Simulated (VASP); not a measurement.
# GdPd3 with r2SCAN + rVV10 + U: from relaxation to properties, part 12 of 23

Aim: relax GdPd3 with r2SCAN + rVV10 + U, compute its properties on that cell and hold them against experiment. The start is a cell from a database of measured crystal structures.

VASP 6.6.1, plane waves and PAW; the level of theory is named at each step.

Still holding for the runs below: The magnetic order is the lowest of the few collinear ones that converged above; longer or canted patterns were not tried. The cell is doubled for it, so bands and modes from the zone boundary of the chemical cell fold onto Γ and the labels are those of the larger cell.

So far. Step 6 (The orders side by side): The session goes on in the lowest magnetic state found: antiferromagnetic, q = (1/2, 1/2, 1/2). The next one lies 3.2 meV an atom higher. Step 7 (Relaxing cell and atoms (r2SCAN + rVV10 + U)): It ends with forces that vanish by symmetry and a pressure of -0.03 GPa.

The database entry behind the starting cell differs from later determinations by our own check (about 0.3 % short), so it need not match the best structure at ambient conditions.

## (8) Second relaxation (continued)

Level of this step: r2SCAN with rVV10, DFT+U (Gd f 5 eV), spin-polarised from an antiferromagnetic start; plane waves and PAW (Gd, Pd) (VASP).

OUTCAR, selected parts (step 8):

```text
   ENCUT  =  450.0 eV  33.07 Ry    5.75 a.u.  14.20 10.04 10.04*2*pi/ulx,y,z

   NELECT =      96.0000    total number of electrons

atom =   1  type =  1  l = 3

 onsite density matrix

spin component  1

  0.9918 -0.0000 -0.0001  0.0000  0.0000  0.0000  0.0000
 -0.0000  0.9926  0.0000 -0.0000  0.0000  0.0000 -0.0000
 -0.0001  0.0000  0.9918 -0.0000  0.0000  0.0000 -0.0000
  0.0000 -0.0000 -0.0000  0.9917 -0.0000 -0.0000 -0.0000
  0.0000  0.0000  0.0000 -0.0000  0.9918  0.0000  0.0001
  0.0000  0.0000  0.0000 -0.0000  0.0000  0.9919 -0.0000
  0.0000 -0.0000 -0.0000 -0.0000  0.0001 -0.0000  0.9918

spin component  2

  0.0053 -0.0000 -0.0013 -0.0000 -0.0000  0.0000 -0.0000
 -0.0000  0.0057 -0.0000  0.0000 -0.0000 -0.0000  0.0000
 -0.0013 -0.0000  0.0060 -0.0000  0.0000 -0.0000  0.0000
 -0.0000  0.0000 -0.0000  0.0043 -0.0000 -0.0000  0.0000
 -0.0000 -0.0000  0.0000 -0.0000  0.0060 -0.0000  0.0013
  0.0000 -0.0000 -0.0000 -0.0000 -0.0000  0.0071  0.0000
 -0.0000  0.0000  0.0000  0.0000  0.0013  0.0000  0.0053

 occupancies and eigenvectors

  o =  0.0043  v =  0.0000  0.0000  0.0000  0.0000  0.0000  0.0000  0.0000 -0.0000  0.0000 -0.0000 -1.0000  0.0002 -0.0000 -0.0002      0.0000  0.0000  0.0000  0.0000  0.0000  0.0000  0.0000  0.0000  0.0000  0.0000  0.0000  0.0000  0.0000  0.0000
  o =  0.0043  v =  0.0000  0.0000  0.0000  0.0000  0.0000  0.0000  0.0000  0.0001 -0.0000  0.0001 -0.0002 -0.6124 -0.0000  0.7906      0.0000  0.0000  0.0000  0.0000  0.0000  0.0000  0.0000  0.0000  0.0000  0.0000  0.0000  0.0000  0.0000  0.0000
  o =  0.0043  v =  0.0000  0.0000  0.0000  0.0000  0.0000  0.0000  0.0000  0.7906  0.0000  0.6124 -0.0001  0.0001  0.0000 -0.0001      0.0000  0.0000  0.0000  0.0000  0.0000  0.0000  0.0000  0.0000  0.0000  0.0000  0.0000  0.0000  0.0000  0.0000
  o =  0.0057  v =  0.0000  0.0000  0.0000  0.0000  0.0000  0.0000  0.0000  0.0000 -1.0000 -0.0000 -0.0000 -0.0000  0.0000 -0.0000      0.0000  0.0000  0.0000  0.0000  0.0000  0.0000  0.0000  0.0000  0.0000  0.0000  0.0000  0.0000  0.0000  0.0000
  o =  0.0071  v =  0.0000  0.0000  0.0000  0.0000  0.0000  0.0000  0.0000 -0.6124 -0.0000  0.7906  0.0000 -0.0002  0.0001 -0.0001      0.0000  0.0000  0.0000  0.0000  0.0000  0.0000  0.0000  0.0000  0.0000  0.0000  0.0000  0.0000  0.0000  0.0000
  o =  0.0071  v =  0.0000  0.0000  0.0000  0.0000  0.0000  0.0000  0.0000  0.0001  0.0000 -0.0002 -0.0000 -0.7906  0.0013 -0.6124      0.0000  0.0000  0.0000  0.0000  0.0000  0.0000  0.0000  0.0000  0.0000  0.0000  0.0000  0.0000  0.0000  0.0000
  o =  0.0071  v =  0.0000  0.0000  0.0000  0.0000  0.0000  0.0000  0.0000  0.0000  0.0000 -0.0000 -0.0000  0.0011  1.0000  0.0008      0.0000  0.0000  0.0000  0.0000  0.0000  0.0000  0.0000  0.0000  0.0000  0.0000  0.0000  0.0000  0.0000  0.0000
  o =  0.9917  v =  0.0000 -0.0000  0.0000 -0.9992 -0.0247 -0.0000  0.0319  0.0000  0.0000  0.0000  0.0000  0.0000  0.0000  0.0000      0.0000  0.0000  0.0000  0.0000  0.0000  0.0000  0.0000  0.0000  0.0000  0.0000  0.0000  0.0000  0.0000  0.0000
  o =  0.9917  v =  0.0000 -0.0000  0.0000  0.0404 -0.6119 -0.0000  0.7899  0.0000  0.0000  0.0000  0.0000  0.0000  0.0000  0.0000      0.0000  0.0000  0.0000  0.0000  0.0000  0.0000  0.0000  0.0000  0.0000  0.0000  0.0000  0.0000  0.0000  0.0000
  o =  0.9917  v = -0.7906  0.0000 -0.6124 -0.0000 -0.0000  0.0000  0.0000  0.0000  0.0000  0.0000  0.0000  0.0000  0.0000  0.0000      0.0000  0.0000  0.0000  0.0000  0.0000  0.0000  0.0000  0.0000  0.0000  0.0000  0.0000  0.0000  0.0000  0.0000
  o =  0.9919  v =  0.0000  0.0000 -0.0000 -0.0000  0.0533  0.9977  0.0412  0.0000  0.0000  0.0000  0.0000  0.0000  0.0000  0.0000      0.0000  0.0000  0.0000  0.0000  0.0000  0.0000  0.0000  0.0000  0.0000  0.0000  0.0000  0.0000  0.0000  0.0000
[...]
o =  0.9917  v =  0.0000  0.0000  0.0000  0.0000  0.0000  0.0000  0.0000  0.0000 -0.0000  0.0000 -0.0806  0.6104 -0.0000 -0.7880      0.0000  0.0000  0.0000  0.0000  0.0000  0.0000  0.0000  0.0000  0.0000  0.0000  0.0000  0.0000  0.0000  0.0000
  o =  0.9917  v =  0.0000  0.0000  0.0000  0.0000  0.0000  0.0000  0.0000  0.0000 -0.0000 -0.0000 -0.9967 -0.0493 -0.0000  0.0637      0.0000  0.0000  0.0000  0.0000  0.0000  0.0000  0.0000  0.0000  0.0000  0.0000  0.0000  0.0000  0.0000  0.0000
  o =  0.9917  v =  0.0000  0.0000  0.0000  0.0000  0.0000  0.0000  0.0000 -0.7906 -0.0000 -0.6124  0.0000  0.0000 -0.0000  0.0000      0.0000  0.0000  0.0000  0.0000  0.0000  0.0000  0.0000  0.0000  0.0000  0.0000  0.0000  0.0000  0.0000  0.0000
  o =  0.9919  v =  0.0000  0.0000  0.0000  0.0000  0.0000  0.0000  0.0000  0.0000  0.0000  0.0000  0.0000  0.7899 -0.0400  0.6119      0.0000  0.0000  0.0000  0.0000  0.0000  0.0000  0.0000  0.0000  0.0000  0.0000  0.0000  0.0000  0.0000  0.0000
  o =  0.9919  v =  0.0000  0.0000  0.0000  0.0000  0.0000  0.0000  0.0000  0.0000 -0.0000  0.0000  0.0000 -0.0316 -0.9992 -0.0245      0.0000  0.0000  0.0000  0.0000  0.0000  0.0000  0.0000  0.0000  0.0000  0.0000  0.0000  0.0000  0.0000  0.0000
  o =  0.9919  v =  0.0000  0.0000  0.0000  0.0000  0.0000  0.0000  0.0000  0.6124 -0.0000 -0.7906  0.0000  0.0000 -0.0000  0.0000      0.0000  0.0000  0.0000  0.0000  0.0000  0.0000  0.0000  0.0000  0.0000  0.0000  0.0000  0.0000  0.0000  0.0000
  o =  0.9926  v =  0.0000  0.0000  0.0000  0.0000  0.0000  0.0000  0.0000  0.0000  1.0000 -0.0000 -0.0000 -0.0000 -0.0000 -0.0000      0.0000  0.0000  0.0000  0.0000  0.0000  0.0000  0.0000  0.0000  0.0000  0.0000  0.0000  0.0000  0.0000  0.0000

 E-fermi :   7.5247

 spin component 1
 k-point     1 :       0.0000    0.0000    0.0000
  band No.  band energies     occupation
    ...
     42       7.1223      1.00769
     43       7.1223      1.00769
     44       7.4606      0.75633
     45       7.4606      0.75632
     46       7.4606      0.75630
     47       8.4356     -0.00000
     48       9.8642     -0.00000
     49       9.8643     -0.00000
     50       9.8643     -0.00000
     51      10.3605     -0.00000
    ...

 k-point     2 :       0.1429    0.0000    0.0000
  band No.  band energies     occupation
    ...
     42       6.8587      1.00001
     43       7.1299      1.00869
     44       7.1912      1.02000
     45       7.1912      1.02000
     46       7.3943      0.94190
     47       7.6548      0.05850
     48       9.3829     -0.00000
     49       9.8578     -0.00000
     50       9.8578     -0.00000
     51      10.3916     -0.00000
    ...

  Total        0.0412708      0.0412708      0.0412708      0.0000000      0.0000000      0.0000000
  in kB        0.4782348      0.4782348      0.4782348      0.0000000      0.0000000      0.0000000
  external PRESSURE =       0.4782348 kB  Pullay stress =       0.0000000 kB

 POSITION                                       TOTAL-FORCE (eV/Angst)
 -----------------------------------------------------------------------------------
      0.00000      0.00000      0.00000         0.000000      0.000000      0.000000
      4.10419      0.00000      0.00000         0.000000     -0.000000      0.000000
      8.20838      2.05210      2.05210         0.000000      0.000000      0.000000
      4.10419      2.05210      2.05210         0.000000      0.000000     -0.000000
      2.05210      0.00000      2.05210         0.000000     -0.000000      0.000000
      6.15629      0.00000      2.05210        -0.000000      0.000000     -0.000000
      2.05210      2.05210      0.00000        -0.000000     -0.000000     -0.000000
      6.15629      2.05210      0.00000        -0.000000     -0.000000     -0.000000
 -----------------------------------------------------------------------------------
    total drift:                               -0.000000     -0.000000     -0.000000

  FREE ENERGIE OF THE ION-ELECTRON SYSTEM (eV)
  ---------------------------------------------------
  free  energy   TOTEN  =      -223.5431771300 eV

  energy  without entropy=     -223.5524918276  energy(sigma->0) =     -223.54628203

 magnetization (x)
# of ion       s       p       d       f       tot
--------------------------------------------------
    1        0.001  -0.126   0.083   6.899   6.857
    2       -0.001   0.126  -0.083  -6.899  -6.857
    3        0.000   0.000   0.000   0.000   0.000
    4        0.000   0.000   0.000   0.000   0.000
    5        0.000   0.000   0.000   0.000   0.000
    6        0.000   0.000   0.000   0.000   0.000
    7        0.000   0.000   0.000   0.000   0.000
    8        0.000   0.000   0.000   0.000   0.000
--------------------------------------------------
tot          0.000   0.000   0.000   0.000   0.000

[... 4 parts as in an earlier step ...]

[... 13 further parts left out ...]
```

CONTCAR:

```
GdPd3
   1.00000000000000
     8.2083815629999997    0.0000000000000000    0.0000000000000000
     4.1041907814999998    4.1041907814999998    0.0000000000000000
     4.1041907814999998    0.0000000000000000    4.1041907814999998
  Gd              Pd
     2     6
Direct
     0.0000000000000000    0.0000000000000000    0.0000000000000000
     0.5000000000000000    0.0000000000000000    0.0000000000000000
     0.5000000000000000    0.5000000000000000    0.5000000000000000
     0.0000000000000000    0.5000000000000000    0.5000000000000000
     0.0000000000000000    0.0000000000000000    0.5000000000000000
     0.5000000000000000    0.0000000000000000    0.5000000000000000
     0.0000000000000000    0.5000000000000000    0.0000000000000000
     0.5000000000000000    0.5000000000000000    0.0000000000000000
```

Little changed from the start: no atom moved by 0.005 Å and no cell edge by 0.1 %.

Numbers from this step:

* free energy (TOTEN): -223.5432 eV
* energy at zero smearing: -223.5463 eV
* pressure: 0.04782 GPa
* SCF cycles over all ionic steps: 21

It ends with forces that vanish by symmetry and a pressure of 0.05 GPa. The volume moved by under 0.01 %: the run met its threshold at the first step.

Measured cost of this study's runs, whether or not they are used above (VASP, r2SCAN+U+rVV10, spin-polarised, GdPd3, cutoff 450 eV), all on 8 MPI ranks of Intel Xeon 6975P-C (Granite Rapids), shared host:

| run | atoms | k-mesh | runs | wall time |
| --- | --- | --- | --- | --- |
| SCF | 4 | 6×6×6 | 1 | 52 s |
| SCF | 8 | 6×6×3 | 1 | 2.7 min |
| SCF | 8 | 6×6×6 | 2 | 4.2 to 5.2 min each |
| cell relaxation | 8 | 7×7×7 | 2 | 5.6 to 14 min each |
| SCF | 8 | 7×7×7 | 8 | 2.9 to 8.9 min each |
| SCF and bands | 8 | 7×7×7 | 1 | 17 min |
| SCF and DOS | 8 | 10×10×10 | 1 | 11 min |
| finite displacements | 8 | 7×7×7 | 1 | 44 min |

(Continued in part 13 of 23.)

[Lines on the potential files, build, host, timing and source positions are cut from VASP's logs without a mark.]

[Logs are printed without paths, hosts, clocks, repeated set-up lines and the standing remarks that a program may print on its own settings, such as how far it seeks lower states.]

[Hosts, paths, dates, database ids (printed as entryN), source tags and the programs' standing remarks are cut or masked in the printed files.]

[A measured line is paired with the nearest computed mode of its activity, which favours agreement.]

[In band tables of VASP the shares of atoms and orbitals are scaled to a sum of 1 inside the atoms' spheres.]
